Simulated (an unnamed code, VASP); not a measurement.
# VN (Uakitite): VASP beside the unnamed code, part 2 of 2

Aim: how closely do two programs agree when they are given the same cell, functional and k mesh?  The cell comes out of the VASP series on this material, whose earlier steps may have relaxed, scaled or displaced it; both programs get it as it stands.

VASP 6.6.1 and the unnamed code.

So far: Set-up; VASP: relaxation of cell and atoms, PBE with D3(BJ), DFT+U.

**3. The unnamed code: relaxation of cell and atoms, PBE with D3(BJ), DFT+U**

Level of this step: the unnamed code beside VASP: Kohn-Sham DFT, plane waves, PBE with D3(BJ), DFT+U (unnamed code).

The unnamed code runs on its default PAW (the set named soft_2) files.

The same cell, functional, mesh and smearing now go to the unnamed code, which takes its cutoff from its data sets.

File input.yaml:

```yaml
crystal:
  lattice:
    - [0.0, 2.1353229044, 2.1353229044]
    - [2.1353229044, 0.0, 2.1353229044]
    - [4.2404973432, 4.2404973432, 0.0301484657]
  atoms:
    - { symbol: V, position: [0.0, 0.0, 0.0], spin: 1.76 }
    - { symbol: V, position: [0.0, 0.0, 0.5], spin: -1.76 }
    - { symbol: "N", position: [0.5, 0.5, 0.25] }
    - { symbol: "N", position: [0.5, 0.5, 0.75] }
hamiltonian:
  xc: pbe
  pseudopotentials: { kind: paw }
  dispersion: d3bj
  hubbard: { sites: [{ species: V, l: d, u_eff: 4.0 }] }
magnetization:
  spin_polarized: true
kpoints:
  mp_grid: { grid: [9, 9, 9] }
scf:
  occupations: { method: gaussian, width: 0.05 }
relax:
  f_tol: 0.01
  max_steps: 60
  cell: { stress_tol: 0.05 }
output:
  forces: true
  stress: true
```

Launch:

```
$ dft run input.yaml --threads 4 --pin off --max-ram 9216MiB --backend cpu --events-out ev --progress --plain --runs-dir out
```

Numbers of over 12 decimals in the logs are rounded to 6 here.

What it wrote:

```text
V: projections on atomic orbitals take those of the free atom [Ne] 3s2 3p6 3d3 4s2, of charge +0.00 (hamiltonian.pseudopotentials.projection_atoms); the dataset's partial waves leave at most 5.8e-7 of an orbital's norm unspanned inside its sphere
N: projections on atomic orbitals take those of the free atom [He] 2s2 2p3, of charge +0.00 (hamiltonian.pseudopotentials.projection_atoms); the dataset's partial waves leave at most 9.3e-9 of an orbital's norm unspanned inside its sphere
Engine: dft, aarch64-unknown-linux-gnu
Pseudopotentials: kind: paw
Pseudopotential: V, paw, valence charge 13, recommended cutoff 420 eV (normal), V.paw
Pseudopotential: N, paw, valence charge 5, recommended cutoff 420 eV (normal), N.paw
Functional definition: PBE
  parameter kappa = 0.804
  parameter beta = 0.066725
  exchange = pbe_x(kappa = kappa, mu = beta*pi^2/3)
  correlation = pbe_c(beta = beta)
Crystal: 4 atoms, lattice volume = 38.533 Å³
Basis set: ecut = 420 eV, 719 PW (Γ), exchange–correlation on 48×48×90 points (8 copies of the dense FFT grid, shifted against one another)
Bands: 24, of which v1, the nominal top of the filled ones, is band 18 counted from 1 (17 counted from 0)
Symmetry: 12 space group operations
Space group: R-3m (ITA 166), of the structure as read, at distance tolerance 3.4e-5 Å
Magnetic group: BNS 166.102 (UNI 1332), of the structure as read, at distance tolerance 3.4e-5 Å
k-points: 85 of 729
Non-local potential: V, projectors of the file, l = 0: 3, l = 1: 2, l = 2: 3, l = 3: 1
Non-local potential: N, projectors of the file, l = 0: 2, l = 1: 2, l = 2: 1
PAW form: soft (Blöchl's): semilocal exchange-correlation on the pseudo side does not see the compensation charge
PAW one-centre angular grid: V, 590 points (default); XC on 64 Gauss nodes
PAW one-centre angular grid: N, 110 points (default); XC on 64 Gauss nodes
Initial density: superposition of atomic densities (chi_scale 0.1, normalization cell, long waves kept (reshape's long-wave potential 0.00 eV rms))
Starting moments: Σ|m| = 3.52 μB on 2 of 4 sites
Starting magnetic order: antiferromagnet; a translation exchanges its spin sublattices: spin-degenerate at every k-point
Initial wavefunctions: pseudopotential atomic-orbital guess
Functional: x = pbe(κ = 0.804, μ = 0.219515), c = pbe(β = 0.066725)
the translation (0, 0, 0.5) carries every atom to within crystal.symmetry.tolerance of an atom of its element with the starting moment reversed, but both spin channels are solved: the dense FFT box has an odd point count along it
SCF iter   1: F=—  HF=-6590.071139 eV  |F-HF|=—  |Δ(HF+E_count)|=         —  Δρ=4.45e-2 (↑4.45e-2 ↓4.45e-2)  dr2=2.73e0  dr2_m=1.48e-1  M=0.000 μB ∫|m|=3.755 μB  β_m=1.00  ethr=3.10e-3  ⟨swp⟩=3.6  Hψ=14484  notcnv=0
preconditioner: auto → Kerker (q_TF=auto, 2.698 Å⁻¹)  [metal: Δε(μ)=0.009 eV  Ē_g=8.594 eV  σ=0.050 eV  W_gap=0.11  n_scr=16 (ndim 8)  ℏωp=26.8 eV  f_vac=0.000  D(μ)=3.32/eV (n_scr^D=36)]
spin=Collinear: Kerker preconditioning applied to the charge; magnetization (m = ρ↑ − ρ↓) channel mixes plain (no charge-response kernel on spin).
SCF iter   2: F=—  HF=-6590.216479 eV  |F-HF|=—  |Δ(HF+E_count)|=   1.45e-1  Δρ=2.20e-2 (↑2.20e-2 ↓2.20e-2)  dr2=4.35e-1  dr2_m=3.78e-2  M=-0.000 μB ∫|m|=4.022 μB  β_m=1.00  ethr=3.10e-3  ⟨swp⟩=2.8  Hψ=7718  notcnv=0  defer=212
SCF iter   3: F=—  HF=-6590.504510 eV  |F-HF|=—  |Δ(HF+E_count)|=   2.88e-1  Δρ=1.70e-2 (↑1.70e-2 ↓1.70e-2)  dr2=1.44e-1  dr2_m=2.06e-2  M=0.000 μB ∫|m|=4.173 μB  β_m=1.00  ethr=1.21e-3  ⟨swp⟩=2.0  Hψ=5996  notcnv=0  defer=218
SCF iter   4: F=—  HF=-6590.774612 eV  |F-HF|=—  |Δ(HF+E_count)|=   2.70e-1  Δρ=1.29e-2 (↑1.29e-2 ↓1.26e-2)  dr2=2.06e-1  dr2_m=5.91e-3  M=-0.005 μB ∫|m|=4.117 μB  β_m=0.30  ethr=4.00e-4  ⟨swp⟩=2.8  Hψ=8209  notcnv=0  defer=224
SCF iter   5: F=—  HF=-6590.911327 eV  |F-HF|=—  |Δ(HF+E_count)|=   1.37e-1  Δρ=7.24e-3 (↑7.24e-3 ↓7.20e-3)  dr2=1.19e-2  dr2_m=1.07e-2  M=0.001 μB ∫|m|=4.202 μB  β_m=1.00  ethr=4.00e-4  ⟨swp⟩=2.3  Hψ=6331  notcnv=0  defer=224
SCF iter   6: F=—  HF=-6591.079850 eV  |F-HF|=—  |Δ(HF+E_count)|=   1.69e-1  Δρ=7.61e-3 (↑7.55e-3 ↓7.61e-3)  dr2=4.78e-2  dr2_m=6.34e-3  M=-0.001 μB ∫|m|=4.217 μB  β_m=1.00  ethr=3.32e-5  ⟨swp⟩=2.1  Hψ=9007  notcnv=0  defer=256
SCF iter   7: F=—  HF=-6591.228990 eV  |F-HF|=—  |Δ(HF+E_count)|=   1.49e-1  Δρ=7.58e-3 (↑7.58e-3 ↓7.58e-3)  dr2=1.98e-2  dr2_m=5.78e-3  M=0.000 μB ∫|m|=4.176 μB  β_m=0.30  ethr=3.32e-5  ⟨swp⟩=2.0  Hψ=7062  notcnv=0  defer=256
SCF iter   8: F=—  HF=-6591.369083 eV  |F-HF|=—  |Δ(HF+E_count)|=   1.40e-1  Δρ=8.58e-3 (↑8.58e-3 ↓8.57e-3)  dr2=2.37e-2  dr2_m=8.92e-3  M=0.000 μB ∫|m|=4.154 μB  β_m=0.30  ethr=3.32e-5  ⟨swp⟩=2.1  Hψ=5182  notcnv=0  defer=256
Mixer restart at iter 8: flushing history
spin-set hold released at iteration 8 (site moments contracting): the magnetisation degrees of freedom join the quasi-Newton model from the next iteration; the mixer history was flushed
SCF iter   9: F=—  HF=-6591.966984 eV  |F-HF|=—  |Δ(HF+E_count)|=         —  Δρ=1.28e-2 (↑1.28e-2 ↓1.27e-2)  dr2=4.42e-2  dr2_m=2.50e-2  M=0.000 μB ∫|m|=4.111 μB  β_m=1.00  ethr=3.32e-5  ⟨swp⟩=1.8  Hψ=5421  notcnv=0  defer=256
Mixer restart at iter 9: flushing history
[...]
SCF iter  13: F=—  HF=-6591.704702 eV  |F-HF|=—  |Δ(HF+E_count)|=   1.44e-3  Δρ=2.01e-4 (↑2.01e-4 ↓1.99e-4)  dr2=1.09e-5  dr2_m=6.30e-6  M=0.000 μB ∫|m|=3.982 μB  β_m=0.93  ethr=9.22e-7  ⟨swp⟩=2.0  Hψ=6545  notcnv=0  defer=253
SCF iter  14: F=—  HF=-6591.704753 eV  |F-HF|=—  |Δ(HF+E_count)|=   5.04e-5  Δρ=7.78e-5 (↑7.63e-5 ↓7.78e-5)  dr2=1.93e-6  dr2_m=1.10e-6  M=0.000 μB ∫|m|=3.979 μB  β_m=0.96  ethr=3.03e-8  ⟨swp⟩=2.0  Hψ=6997  notcnv=0  defer=253
SCF iter  15: F=—  HF=-6591.704757 eV  |F-HF|=—  |Δ(HF+E_count)|=   4.54e-6  Δρ=1.83e-5 (↑1.69e-5 ↓1.83e-5)  dr2=3.10e-7  dr2_m=2.47e-8  M=0.000 μB ∫|m|=3.979 μB  β_m=0.87  ethr=5.37e-9  ⟨swp⟩=2.0  Hψ=6720  notcnv=0  defer=253
iter 16 met the thresholds in force, and the SCF goes on: an eigenvalue changes by 0.66 meV, over its tolerance of 0.50 meV (output.eigenvalues, Limitations)
SCF iter  16: F=-6591.704757 eV  HF=-6591.704757 eV  |F-HF|=4.34e-9  |Δ(HF+E_count)|=   1.37e-8  Δρ=6.22e-6 (↑5.38e-6 ↓6.22e-6)  dr2=3.38e-8  dr2_m=2.47e-9  M=0.000 μB ∫|m|=3.979 μB  β_m=0.90  ethr=2.78e-10  ⟨swp⟩=2.7  Hψ=8131  notcnv=0
SCF iter  17: F=-6591.704757 eV  HF=-6591.704757 eV  |F-HF|=1.26e-9  |Δ(HF+E_count)|=   1.75e-8  Δρ=2.27e-6 (↑2.27e-6 ↓1.73e-6)  dr2=4.58e-9  dr2_m=3.27e-10  M=0.000 μB ∫|m|=3.979 μB  ethr=9.39e-11  ⟨swp⟩=1.0  Hψ=11044  notcnv=0
SCF 1 converged in 17 iterations: F = -6591.704757 eV  dr2 = 4.58e-9
Symmetry: 4 space group operations
k-points: 205 of 729
Initial density: read from a saved state, or passed on in memory by an earlier SCF of this step, an earlier step, the calling program or the single point that the run made first
Initial wavefunctions: those read from a saved state, or passed on in memory by an earlier step or the calling program
the translation (0, 0, 0.5) carries every atom to within crystal.symmetry.tolerance of an atom of its element with the starting moment reversed, but both spin channels are solved: the run starts from a saved state that isn't shown to keep it, or this solve from the single point that its walk made first
iter 1 solved again at ethr=1.27e-11 eV; its pass at ethr=2.78e-6 eV (dr2=4.58e-9 eV) is discarded
SCF iter   1: F=—  HF=-6591.704757 eV  |F-HF|=—  |Δ(HF+E_count)|=         —  Δρ=2.27e-6 (↑2.27e-6 ↓1.73e-6)  dr2=4.58e-9  dr2_m=3.27e-10  M=0.000 μB ∫|m|=3.979 μB  ethr=1.27e-11  ⟨swp⟩=1.0  Hψ=60209  notcnv=0
SCF iter   2: F=—  HF=-6591.704761 eV  |F-HF|=—  |Δ(HF+E_count)|=   3.15e-6  Δρ=9.61e-5 (↑8.05e-5 ↓9.61e-5)  dr2=2.20e-5  dr2_m=1.52e-7  M=0.000 μB ∫|m|=3.979 μB  ethr=2.78e-6  ⟨swp⟩=1.0  Hψ=43196  notcnv=0
SCF iter   3: F=—  HF=-6591.704757 eV  |F-HF|=—  |Δ(HF+E_count)|=   3.15e-6  Δρ=6.27e-6 (↑6.27e-6 ↓5.76e-6)  dr2=1.18e-7  dr2_m=1.75e-9  M=0.000 μB ∫|m|=3.979 μB  ethr=6.88e-8  ⟨swp⟩=1.0  Hψ=21320  notcnv=0
SCF iter   4: F=-6591.704757 eV  HF=-6591.704757 eV  |F-HF|=1.20e-10  |Δ(HF+E_count)|=   5.54e-9  Δρ=3.73e-7 (↑3.62e-7 ↓3.73e-7)  dr2=1.57e-10  dr2_m=5.78e-12  M=0.000 μB ∫|m|=3.979 μB  ethr=2.78e-10  ⟨swp⟩=1.0  Hψ=21320  notcnv=0
a single-point calculation of the run's input, under the relaxation's own `scf.mixing.negative_modes` where the relaxation goes by `scf.lower_state_search: light` itself or types `scf.max_iter`, was made at the relaxed geometry, from the atoms, in 21 SCF iterations in all. It converged +0.0 meV from the relaxation's final energy, with moments (1.55, -1.55, 0.00, 0.00 Bohr magnetons, atom by atom), which does not count as lower, and the relaxation's result stands. No further magnetic order was relaxed to its end, and one can end lower (see `relax.adjacent_minimum`).
SCF converged after 7 iterations
Magnetization: 0.0000 μB (18.0000 up, 18.0000 down)
Absolute magnetization: 3.9772 μB (∫|ρ↑−ρ↓|, with the PAW one-centre terms)
Spin contamination: 1.8960 ħ² per cell (⟨S²⟩ above its minimum at these occupations)
Per-site moments (μB) at R_I (Å): [(1.552254, 0.873464), (-1.552253, 0.873464), (-2.1330412650163607e-7, 0.873464), (-2.1330412656600327e-7, 0.873464)]
Free energy (F): -6591.704757 eV
Harris-Foulkes:  -6591.704757 eV  (|F-HF|=3.64e-12)
Internal energy: -6591.704757 eV  (E = F + TS)
E sigma→0 (E₀):  -6591.704757 eV
Fermi energy:    16.139984 eV
--- Per-component energies (eV) ---
  E_band       = -256.587441
  E_kinetic    = 934.050856
  E_local      = -2052.747371  (includes V_loc(G=0)·N_el)
  E_nonlocal   = 0.653996
  E_hartree    = 891.131861
  E_xc         = -381.771554
  E_vxc        = -484.418397  (∫ρ·V_xc dr)
  E_hubbard    = 5.111794  (on-site DFT+U / exact-exchange correction)
  E_vhub       = -3.691591  (the Hubbard potential's part of the band-sum identity)
  E_paw        = -2480.371054  (= ΣΔE_a)
  E_vpaw       = -432.699349  (= ΣTr[D̂ρ^β])
  E_aug_tail   = 0.000689  (compensation charges beyond the density's cutoff)
  E_ewald      = -3506.076496
  E_disp       = -1.687477  (pairwise vdW)
  E_smearing   = -0.000000  (= −TS)
  E_closure    = 0.000000  (closes the sum)
  Σ components = -6591.704757   (vs F -6591.704757, Δ=0.00e0)
--- Forces (eV/Å), atoms counted from 1 ---
  atom   1  V      0.00000000     0.00000000    -0.00000000
  atom   2  V     -0.00000000     0.00000000     0.00000000
  atom   3  N     -0.00001548    -0.00001548     0.00001548
  atom   4  N      0.00001548     0.00001548    -0.00001548
  max |Σ_I F_I| component: 3.39e-21 eV/Å
--- Stress (GPa, compression-positive) ---
       -0.001106       0.000998      -0.000998
        0.000998      -0.001106      -0.000998
       -0.000998      -0.000998      -0.001106
  P = ⅓ Tr σ = -0.0011 GPa (-0.011 kbar)
--- Relaxed structure (6 steps of the walk, 6 accepted, 2 SCFs on fresh bases) ---
  F+E_penalty+E_count = -6591.70475740 eV   max|allowed force component| = 1.548e-5 eV/Å   (the final SCF, on the basis selected at the relaxed cell)
  cell:  # Å, volume = 37.9753 Å³
    - [-1.2564603003861752e-11, 2.123630, 2.123630]
    - [2.123630, -1.2564603003861752e-11, 2.123630]
    - [4.222623, 4.222623, 0.024638]
  atoms:
    - { symbol: V, position: [0, 0, 0] }
    - { symbol: V, position: [7.892991815694472e-17, 7.892991815694472e-17, 0.500000] }
    - { symbol: N, position: [0.500000, 0.500000, 0.250000] }
    - { symbol: N, position: [0.500000, 0.500000, 0.750000] }
```

The job ended after 43 s (4 threads of Arm Neoverse V2, shared host; peak memory 1.3 GiB).

**4. Side by side**

Known differences besides the PAW data sets themselves: U acts on the PAW sphere in VASP and on atomic orbitals in the unnamed code, so only states and trends compare; both relaxations stop at a tolerance, which leaves soft axes loose, and VASP keeps its plane-wave basis; the cutoff is 420 eV in the unnamed code and 520 eV in VASP; the unnamed code adds a Pulay correction to the stress that steers its cell, VASP none; site moments are counted in spheres of each program's own size. Total energies have different zeros and are not compared.

Both answers:

```
                                         quantity  unnamed  VASP  difference
                                      volume (Å³)   37.98  38.58     -1.56 %
edge a after relaxation, in the typed setting (Å)   3.003  3.021     -0.59 %
edge c after relaxation, in the typed setting (Å)   5.972  5.999     -0.46 %
                                moment on V1 (μB)    1.55   1.82       -0.27
                                moment on V2 (μB)   -1.55  -1.82       +0.27
```

The walks stopped with 0.00 GPa left in the unnamed code and 0.14 GPa in VASP; each walk ends within a tolerance, so the volume difference is uncertain by about these residues over the bulk modulus, most in soft cells.

**5. Results**

```json
{
 "difference in moment on V1 (relaxation of cell and atoms, PBE with D3(BJ), DFT+U)": "-0.27 μB",
 "difference in volume (relaxation of cell and atoms, PBE with D3(BJ), DFT+U)": "-1.6 %"
}
```

**Reading.** The difference in moment on V1 is -0.27 μB (relaxation of cell and atoms, PBE with D3(BJ), DFT+U). Among the rows given in per cent, the largest difference of the relaxation of cell and atoms, PBE with D3(BJ), DFT+U pair is in volume, -1.6 %. How closely two codes agree says nothing of how well the functional describes the real material.

[Lines on the potential files, build, host, timing and source positions are cut from VASP's logs without a mark.]

[Logs are printed without paths, hosts, clocks, repeated set-up lines and the standing remarks that a program may print on its own settings, such as how far it seeks lower states.]

[Hosts, paths, dates, database ids (printed as entryN), source tags and the programs' standing remarks are cut or masked in the printed files.]
